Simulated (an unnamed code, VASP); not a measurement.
# AlCo: VASP beside the unnamed code

Wanted: the spread between two codes on one cell, functional and k mesh. The structure shown is the end of the unnamed-code relaxation below.

Calculated with the unnamed code; plane waves, with VASP 6.6.1 beside it; PBEsol.

## (1) The structure

It takes space group R-3m (No. 166, trigonal). The conventional cell has a = 4.151 Å, b = 4.151 Å, c = 4.814 Å, α = 90.00°, β = 90.00°, γ = 120.00°. Nearest to Al lie 8 Co at 2.41 to 2.53 Å. Nearest to Co lie 8 Al at 2.41 to 2.53 Å. Farther neighbours are not listed.

## (2) the unnamed code: relaxation, PBEsol

The unnamed code runs on its PAW soft_1 files.

This run makes the geometry at which the two programs are then compared.

The input, input.yaml:

```yaml
crystal:
  lattice:
    - [2.8861943353, -0.0489029505, -0.0489029505]
    - [-0.0489029505, 2.8861943353, -0.0489029505]
    - [-0.0489029505, -0.0489029505, 2.8861943353]
  atoms:
    - { symbol: Al, position: [0.0, 0.0, 0.0] }
    - { symbol: Co, position: [0.5, 0.5, 0.5] }
  conventional_axes: [[1, -1, 0], [0, 1, -1], [1, 1, 1]]
kpoints:
  mp_grid: { grid: [16, 16, 16] }
hamiltonian:
  xc: pbesol
  pseudopotentials: { kind: paw, paw: { folder: soft_1 }, xc_functional: pbe }
scf:
  occupations: { method: methfessel_paxton, width: 0.2 }
output:
  forces: true
  stress: true
  eigenvalues: true
relax:
  adjacent_minimum: "off"
  f_tol: 0.001
  max_steps: 60
  cell: { stress_tol: 0.01, fix: [a, b, gamma] }
```

On the command line:

```bash
$ dft run input.yaml --threads 4 --pin off --max-ram 10240MiB --backend cpu --events-out ev --progress --plain --runs-dir out
```

Numbers of over 12 decimals in the logs are rounded to 6 here.

What it wrote:

```text
Engine: dft, aarch64-unknown-linux-gnu
Pseudopotentials: kind: paw
Pseudopotential: Al, paw, valence charge 3, recommended cutoff 420 eV (normal), soft_1/Al.paw
Pseudopotential: Co, paw, valence charge 17, recommended cutoff 420 eV (normal), soft_1/Co.paw
Functional definition: PBEsol
  exchange = pbesol_x
  correlation = pbesol_c
Crystal: 2 atoms, lattice volume = 24.021 Å³
Basis set: ecut = 420 eV, 461 PW (Γ), exchange–correlation on 40×40×40 points (8 copies of the dense FFT grid, shifted against one another)
Bands: 14, of which v1, the nominal top of the filled ones, is band 10 counted from 1 (9 counted from 0)
Symmetry: 12 space group operations
Space group: R-3m (ITA 166), of the structure as read, at distance tolerance 2.9e-5 Å
k-points: 417 of 4096
Non-local potential: Al, projectors of the file, l = 0: 2, l = 1: 2, l = 2: 1
Non-local potential: Co, projectors of the file, l = 0: 3, l = 1: 2, l = 2: 3, l = 3: 1
PAW form: soft (Blöchl's): semilocal exchange-correlation on the pseudo side does not see the compensation charge
PAW frozen core: Al, regenerated for the run's functional, and the local potential with it (the file was generated under x = pbe(κ = 0.804, μ = 0.219515), c = pbe(β = 0.066725))
PAW frozen core: Co, regenerated for the run's functional, and the local potential with it (the file was generated under x = pbe(κ = 0.804, μ = 0.219515), c = pbe(β = 0.066725))
PAW one-centre angular grid: Al, 110 points (default); XC on 64 Gauss nodes
PAW one-centre angular grid: Co, 590 points (default); XC on 64 Gauss nodes
Initial density: superposition of atomic densities (chi_scale 0.1, normalization cell, long waves kept (reshape's long-wave potential 0.00 eV rms))
Initial wavefunctions: pseudopotential atomic-orbital guess
Functional: x = pbesol(κ = 0.804, μ = 0.123457), c = pbesol(β = 0.046)
SCF iter   1: F=—  HF=-5618.942125 eV  |F-HF|=—  |Δ(HF+E_count)|=         —  Δρ=8.26e-2  dr2=1.42e0  ethr=3.10e-3  ⟨swp⟩=4.0  Hψ=26573  notcnv=0
preconditioner: auto → none  [metal: Δε(μ)=0.006 eV  Ē_g=8.243 eV  σ=0.200 eV  W_gap=0.02  n_scr=6 (ndim 8)  ℏωp=26.2 eV  f_vac=0.000  D(μ)=1.11/eV (n_scr^D=6)  sad-step TF]
SCF iter   2: F=—  HF=-5618.925182 eV  |F-HF|=—  |Δ(HF+E_count)|=   1.69e-2  S|Δr|=    0.00e0  Δρ=8.43e-2  dr2=1.51e0  ethr=3.10e-3  ⟨swp⟩=1.0  Hψ=9174  notcnv=0
SCF iter   3: F=—  HF=-5618.695617 eV  |F-HF|=—  |Δ(HF+E_count)|=   2.30e-1  S|Δr|=    0.00e0  Δρ=1.30e-2  dr2=3.75e-2  ethr=3.10e-3  ⟨swp⟩=2.8  Hψ=9677  notcnv=0
SCF iter   4: F=—  HF=-5618.686455 eV  |F-HF|=—  |Δ(HF+E_count)|=   9.16e-3  S|Δr|=    0.00e0  Δρ=1.40e-3  dr2=2.02e-4  ethr=1.87e-4  ⟨swp⟩=1.1  Hψ=9029  notcnv=0  defer=6
SCF iter   5: F=—  HF=-5618.686421 eV  |F-HF|=—  |Δ(HF+E_count)|=   3.46e-5  S|Δr|=    0.00e0  Δρ=4.52e-4  dr2=2.60e-5  ethr=1.01e-6  ⟨swp⟩=2.0  Hψ=10022  notcnv=0  defer=6
SCF iter   6: F=—  HF=-5618.686431 eV  |F-HF|=—  |Δ(HF+E_count)|=   1.06e-5  S|Δr|=    0.00e0  Δρ=7.53e-5  dr2=6.77e-7  ethr=1.30e-7  ⟨swp⟩=2.1  Hψ=7622  notcnv=0  defer=6
SCF iter   7: F=-5618.686431 eV  HF=-5618.686431 eV  |F-HF|=3.59e-9  |Δ(HF+E_count)|=   5.55e-8  S|Δr|=    0.00e0  Δρ=5.88e-6  dr2=3.28e-9  ethr=5.00e-10  ⟨swp⟩=5.2  Hψ=26781  notcnv=0
SCF 1 converged in 7 iterations: F = -5618.686431 eV  dr2 = 3.28e-9
  greatest PAW one-centre occupation: 1.001 electrons in one spin orbital (limit 2), on the Co atom at site 1 (counted from 0), in its partial waves of l = 1
relax step   1: F+E_penalty+E_count = -5618.68643137 eV  Δ(F+E_penalty+E_count) = +0.000e0 eV  max|allowed force component| = 1.004e-28 eV/Å  Δτ_max = 0.0000 Å  P = -10.632 GPa  Ω = 24.021 Å³  fix = [a, b, gamma]  reactions: a -15.296, b -15.296 GPa  (7 SCF iters, dr2 threshold 1.00e-7 eV, accepted)
[...]
relax step   2: F+E_penalty+E_count = -5618.68669240 eV  Δ(F+E_penalty+E_count) = -2.610e-4 eV  max|allowed force component| = 5.522e-29 eV/Å  Δτ_max = 0.0000 Å  P = -10.352 GPa  Ω = 23.981 Å³  energy of the carried Pulay correction = +1.679e-5 eV  fix = [a, b, gamma]  reactions: a -15.212, b -15.212 GPa  (3 SCF iters, dr2 threshold 2.00e-7 eV, accepted)
[...]
relax step   3: F+E_penalty+E_count = -5618.68678248 eV  Δ(F+E_penalty+E_count) = -9.008e-5 eV  max|allowed force component| = 6.672e-30 eV/Å  Δτ_max = 0.0000 Å  P = -10.085 GPa  Ω = 23.943 Å³  energy of the carried Pulay correction = +3.266e-5 eV  fix = [a, b, gamma]  reactions: a -15.132, b -15.132 GPa  (3 SCF iters, dr2 threshold 2.00e-7 eV, accepted)
[...]
relax step   4: F+E_penalty+E_count = -5618.68674716 eV  Δ(F+E_penalty+E_count) = +3.532e-5 eV  max|allowed force component| = 1.256e-29 eV/Å  Δτ_max = 0.0000 Å  P = -10.085 GPa  Ω = 23.943 Å³  fix = [a, b, gamma]  reactions: a -15.132, b -15.132 GPa  stress off target by 8.58e-3 GPa on what of the cell is left free  SCF on the basis re-selected at this cell (its energy is not comparable with the rows above)  (5 SCF iters)
basis re-selected at this cell: Δ(F+E_penalty+E_count) = +3.532e-5 eV, ΔP = -0.001 GPa vs the last step (what re-selecting the basis moved, of the pressure what is left beyond the Pulay correction that the steps carried, after the strain that the cell walked since its last selection, with what the two solves' SCF thresholds leave and, on support functions, any second-order correction that the steps lacked; it is no m [...]
SCF converged after 5 iterations
Stability not checked: this state was not tested for a lower state beside it, because cold or Methfessel-Paxton smearing, or corrected tetrahedra, fill the levels in a way that the test cannot read (fill_not_monotonic; see scf.lower_state_search)
Free energy (F): -5618.686747 eV
Harris-Foulkes:  -5618.686747 eV  (|F-HF|=2.73e-12)
Internal energy: -5618.688434 eV  (E = F + TS)
E sigma→0 (E₀):  -5618.687169 eV
Entropy (-TS):   0.001687 eV (0.843 meV/atom)
Fermi energy:    13.763690 eV
--- Per-component energies (eV) ---
  E_band       = -295.217168
  E_kinetic    = 320.785482
  E_local      = -3534.460860  (includes V_loc(G=0)·N_el)
  E_nonlocal   = 449.760763
  E_hartree    = 1592.367589
  E_xc         = -130.597329
  E_vxc        = -149.743497  (∫ρ·V_xc dr)
  E_paw        = -2000.389061  (= ΣΔE_a)
  E_vpaw       = -566.294230  (= ΣTr[D̂ρ^β])
  E_aug_tail   = -0.000024  (compensation charges beyond the density's cutoff)
  E_ewald      = -2316.362553
  E_core_change = 0.207559  (= ΣΔE_core)
  E_smearing   = 0.001687  (= −TS)
  E_closure    = 0.000000  (closes the sum)
  Σ components = -5618.686747   (vs F -5618.686747, Δ=0.00e0)
--- Forces (eV/Å), atoms counted from 1 ---
  atom   1  Al    -0.00000000     0.00000000     0.00000000
  atom   2  Co    -0.00000000    -0.00000000     0.00000000
  max |Σ_I F_I| component: 2.54e-29 eV/Å
--- Stress (GPa, compression-positive) ---
      -10.085097       5.046838       5.046838
        5.046838     -10.085097       5.046838
        5.046838       5.046838     -10.085097
  P = ⅓ Tr σ = -10.0851 GPa (-100.851 kbar)
--- Band table (eV; the first three rows and the last of 417) ---
  k-point 0: bands = [... 6 lower, 10.9205, 12.8722, 13.0288, 13.0288, 19.3392, 19.6721, 19.6721, 22.3795]
  k-point 1: bands = [... 6 lower, 10.9400, 12.8445, 12.9916, 13.0204, 18.8122, 19.5810, 19.7691, 22.3732]
  k-point 2: bands = [... 6 lower, 10.9962, 12.7522, 12.8896, 13.0145, 17.5336, 19.8586, 20.0507, 22.3552]
  k-point 416: bands = [... 6 lower, 10.0833, 13.5520, 13.5520, 15.8514, 15.8514, 16.3156, 17.9299, 18.7724]
--- Relaxed structure (3 steps of the walk, 3 accepted, 1 SCFs on fresh bases) ---
  F+E_penalty+E_count = -5618.68674716 eV   max|allowed force component| = 1.256e-29 eV/Å   (the final SCF, on the basis selected at the relaxed cell)
  cell:  # Å, volume = 23.9430 Å³
    - [2.883160, -0.051937, -0.051937]
    - [-0.051937, 2.883160, -0.051937]
    - [-0.051937, -0.051937, 2.883160]
  atoms:
    - { symbol: Al, position: [0, 0, 0] }
    - { symbol: Co, position: [0.5, 0.5, 0.5] }
```

The job ended after 6.6 s (4 threads of Arm Neoverse V2, shared host; peak memory 0.43 GiB).

In the SCF lines HF is the Harris–Foulkes energy and dr2 the Hartree energy of the density residual, in eV; the loop may stop once dr2 is under the threshold and the program's other checks hold. Hψ counts applications of the Hamiltonian.

## (3) VASP: single point, PBEsol, pair 1

The same cell, functional, mesh and smearing now go to VASP, with its own data sets.

Lines of VASP's logs that name or quote its potential files are left out.

The input, INCAR:

```
SYSTEM = AlCo
PREC = Accurate
ENCUT = 600
EDIFF = 1E-06
NELM = 120
ISMEAR = 1
SIGMA = 0.2
LREAL = .FALSE.
ALGO = Normal
GGA = PS
NBANDS = 12
LASPH = .TRUE.
LORBIT = 11
LWAVE = .FALSE.
LCHARG = .FALSE.
ISIF = 2
GGA_COMPAT = .FALSE.
KPAR = 2
```

The input, POSCAR:

```
AlCo
1.0
    2.8831604805     -0.0519368053     -0.0519368053
   -0.0519368053      2.8831604805     -0.0519368053
   -0.0519368053     -0.0519368053      2.8831604805
Al Co
1 1
Direct
    0.0000000000      0.0000000000      0.0000000000
    0.5000000000      0.5000000000      0.5000000000
```

The input, KPOINTS:

```
Automatic mesh
0
Gamma
16 16 16
0 0 0
```

Potentials, in the order of the species: Al and Co (PBE family, release 64).

On the command line:

```bash
$ mpirun -np 2 vasp_std
```

What it wrote:

```text
[banner, memory and clock lines left out]
running    2 mpi-ranks, on    1 nodes
 distrk:  each k-point on    1 cores,    2 groups
 distr:  one band on    1 cores,    1 groups

 POSCAR found type information on POSCAR AlCo
 POSCAR found :  2 types and       2 ions
|                                                                             |
|               ----> ADVICE to this user running VASP <----                  |
|                                                                             |
|     You enforced a specific xc type in the INCAR file but a different       |
|     [... a line on the potential file left out ...]
|     I HOPE YOU KNOW WHAT YOU ARE DOING!                                     |
|                                                                             |

 LDA part: xc-table for (Slater+PW92), standard interpolation
 POSCAR, INCAR and KPOINTS ok, starting setup
 FFT: planning ... GRIDC
 FFT: planning ... GRID_SOFT
 FFT: planning ... GRID
 WAVECAR not read
 entering main loop
       N       E                     dE             d eps       ncg     rms          rms(c)
DAV:   1     0.385767585077E+02    0.38577E+02   -0.58212E+03 10072   0.117E+03
DAV:   2    -0.131238983110E+02   -0.51701E+02   -0.47798E+02 10240   0.189E+02
DAV:   3    -0.148333616273E+02   -0.17095E+01   -0.16926E+01 12060   0.406E+01
DAV:   4    -0.148606295294E+02   -0.27268E-01   -0.27258E-01 11308   0.458E+00
DAV:   5    -0.148615470019E+02   -0.91747E-03   -0.91745E-03 12328   0.933E-01    0.131E+01
DAV:   6    -0.183449540702E+02   -0.34834E+01   -0.73745E+01 11136   0.114E+02    0.194E+01
DAV:   7    -0.130304875509E+02    0.53145E+01   -0.33953E+01 11324   0.728E+01    0.187E+00
DAV:   8    -0.130046492158E+02    0.25838E-01   -0.22568E-01 10952   0.385E+00    0.121E+00
DAV:   9    -0.129907887468E+02    0.13860E-01   -0.22612E-02 13160   0.187E+00    0.340E-01
DAV:  10    -0.129901924627E+02    0.59628E-03   -0.56874E-04 11624   0.180E-01    0.131E-01
DAV:  11    -0.129901746380E+02    0.17825E-04   -0.22999E-05 12728   0.463E-02    0.158E-02
DAV:  12    -0.129901739185E+02    0.71952E-06   -0.12527E-06  8664   0.114E-02
   1 F= -.12990174E+02 E0= -.12990690E+02  d E =0.154695E-02
```

OUTCAR, selected parts (step 3):

```text
ion  position               nearest neighbor table
   1  0.000  0.000  0.000-   2 2.41   2 2.41   2 2.53   2 2.53   2 2.53   2 2.53   2 2.53   2 2.53

  LATTYP: Found a trigonal (rhomboedric) cell.
 ALAT       =     2.8840959103
 COS(alpha) =    -0.0356800347

 Subroutine GETGRP returns: Found 12 space group operations
 (whereof 12 operations were pure point group operations)

The static configuration has the point symmetry D_3d.

 Found    417 irreducible k-points:

   k-points           NKPTS =    417   k-points in BZ     NKDIM =    417   number of bands    NBANDS=     12

   dimension x,y,z NGX =    24 NGY =   24 NGZ =   24
   dimension x,y,z NGXF=    48 NGYF=   48 NGZF=   48

   ENCUT  =  600.0 eV  44.10 Ry    6.64 a.u.   5.76  5.76  5.76*2*pi/ulx,y,z

   NELECT =      12.0000    total number of electrons

 k-points in reciprocal lattice and weights: Automatic mesh
   0.00000000  0.00000000  0.00000000       0.000
   0.06250000  0.00000000  0.00000000       0.001
   0.12500000  0.00000000  0.00000000       0.001
   0.18750000  0.00000000  0.00000000       0.001
   0.25000000  0.00000000  0.00000000       0.001
   0.31250000  0.00000000  0.00000000       0.001
   0.37500000  0.00000000  0.00000000       0.001
   0.43750000  0.00000000  0.00000000       0.001
   0.50000000  0.00000000  0.00000000       0.001
[...]
-0.43750000  0.50000000  0.43750000       0.001
   0.50000000  0.50000000  0.50000000       0.000

 average (electrostatic) potential at core
       1 -69.4719       2 -78.0182

 E-fermi :   9.9947

 k-point     1 :       0.0000    0.0000    0.0000
  band No.  band energies     occupation
    ...
      2       7.1686      2.00000
      3       7.1686      2.00000
      4       9.1024      2.00000
      5       9.2588      2.00000
      6       9.2588      2.00000
      7      15.5990      0.00000
      8      15.9322      0.00000
      9      15.9322      0.00000
     10      18.6453      0.00000
     11      18.6453      0.00000
    ...

 k-point     2 :       0.0625    0.0000    0.0000
  band No.  band energies     occupation
    ...
      2       7.1613      2.00000
      3       7.1880      2.00000
      4       9.0750      2.00000
      5       9.2221      2.00000
      6       9.2505      2.00000
      7      15.0688      0.00000
      8      15.8406      0.00000
      9      16.0291      0.00000
     10      18.6397      0.00000
     11      19.3108      0.00000
    ...

 k-point     3 :       0.1250    0.0000    0.0000
  band No.  band energies     occupation
    ...
      2       7.1235      2.00000
      3       7.2439      2.00000
      4       8.9837      2.00000
      5       9.1210      2.00000
      6       9.2445      2.00000
      7      13.7850     -0.00000
      8      16.1181      0.00000
      9      16.3105      0.00000
     10      18.6238      0.00000
     11      20.4112      0.00000
    ...

  Total       -1.4930524     -1.4930524     -1.4930524      0.7539121      0.7539121      0.7539121
  in kB      -99.9096086    -99.9096086    -99.9096086     50.4490422     50.4490422     50.4490422
  external PRESSURE =     -99.9096086 kB  Pullay stress =       0.0000000 kB

  energy-cutoff  :      600.00
  volume of cell :       23.94
      direct lattice vectors                 reciprocal lattice vectors
     2.883160480 -0.051936805 -0.051936805     0.347070982  0.006366773  0.006366773
    -0.051936805  2.883160480 -0.051936805     0.006366773  0.347070982  0.006366773
    -0.051936805 -0.051936805  2.883160480     0.006366773  0.006366773  0.347070982

 POSITION                                       TOTAL-FORCE (eV/Angst)
 -----------------------------------------------------------------------------------
      0.00000      0.00000      0.00000        -0.000000     -0.000000      0.000000
      1.38964      1.38964      1.38964         0.000000      0.000000     -0.000000
 -----------------------------------------------------------------------------------
    total drift:                                0.000000     -0.000000     -0.000000

  FREE ENERGIE OF THE ION-ELECTRON SYSTEM (eV)
  ---------------------------------------------------
  free  energy   TOTEN  =       -12.9901739185 eV

  energy  without entropy=      -12.9917208670  energy(sigma->0) =      -12.99068957

 total charge
# of ion       s       p       d       tot
------------------------------------------
    1        0.391   0.413   0.000   0.804
    2        0.424   0.481   7.492   8.397
--------------------------------------------------
tot          0.815   0.894   7.492   9.201

[... 3 further parts left out ...]
```

The run ends at a pressure of -9.99 GPa.

## (4) Comparison

Known differences besides the potentials themselves: the data sets hold 20 valence electrons in the unnamed code (on its PAW soft_1 files) and 12 in VASP; the cutoff is 420 eV in the unnamed code and 600 eV in VASP; the unnamed code makes its cores anew for this functional, VASP keeps those of its PBE data sets; the unnamed code's pressure holds a Pulay correction, VASP's none. Total energies have different zeros and are not compared.

The two programs side by side:

| quantity | unnamed code | VASP | difference |
| --- | --- | --- | --- |
| pressure (GPa) | -10.09 | -9.99 | -0.09 |

## (5) the unnamed code: relaxation, PBEsol

This run makes the geometry at which the two programs are then compared. The cell compared in this pair holds 21.20 Å³, against 23.94 Å³ for the pair before.

The structure compared here is the end of the unnamed-code relaxation.

Edit input.yaml of step 2 so:

```diff
@@ -2,5 +2,5 @@
   lattice:
-    - [2.8861943353, -0.0489029505, -0.0489029505]
-    - [-0.0489029505, 2.8861943353, -0.0489029505]
-    - [-0.0489029505, -0.0489029505, 2.8861943353]
+    - [2.762491257, 0.0531706856, 0.0531706856]
+    - [0.0531706856, 2.762491257, 0.0531706856]
+    - [0.0531706856, 0.0531706856, 2.762491257]
   atoms:
```

On the command line:

```bash
$ dft run input.yaml --threads 4 --pin off --max-ram 10240MiB --backend cpu --events-out ev --progress --plain --runs-dir out
```

What it wrote:

```text
[...]
Crystal: 2 atoms, lattice volume = 21.058 Å³
Basis set: ecut = 420 eV, 419 PW (Γ), exchange–correlation on 40×40×40 points (8 copies of the dense FFT grid, shifted against one another)
Bands: 14, of which v1, the nominal top of the filled ones, is band 10 counted from 1 (9 counted from 0)
Symmetry: 12 space group operations
[...]
k-points: 417 of 4096
[...]
k-point 416: bands = [... 6 lower, 11.6224, 15.6649, 15.6649, 17.4372, 18.6116, 18.6116, 21.0711, 21.1631]
--- Relaxed structure (4 steps of the walk, 4 accepted, 1 SCFs on fresh bases) ---
[...]
cell:  # Å, volume = 21.2025 Å³
    - [2.769035, 0.059714, 0.059714]
    - [0.059714, 2.769035, 0.059714]
    - [0.059714, 0.059714, 2.769035]
  atoms:
    - { symbol: Al, position: [0, 0, 0] }
    - { symbol: Co, position: [0.500000, 0.500000, 0.500000] }
[key lines of the parts left out:]
SCF converged after 5 iterations
Free energy (F): -5618.668972 eV
Fermi energy:    15.922557 eV
P = ⅓ Tr σ = 13.7000 GPa (137.000 kbar)
```

Elapsed: 7.3 s, on 4 threads of Arm Neoverse V2, shared host; peak memory 0.42 GiB.

[end of part 1 of 2]

[Lines on the potential files, build, host, timing and source positions are cut from VASP's logs without a mark.]

[Logs are printed without paths, hosts, clocks, repeated set-up lines and the standing remarks that a program may print on its own settings, such as how far it seeks lower states.]

[Hosts, paths, dates, database ids (printed as entryN), source tags and the programs' standing remarks are cut or masked in the printed files.]

[VASP runs that did not converge can be left out without a line of their own.]
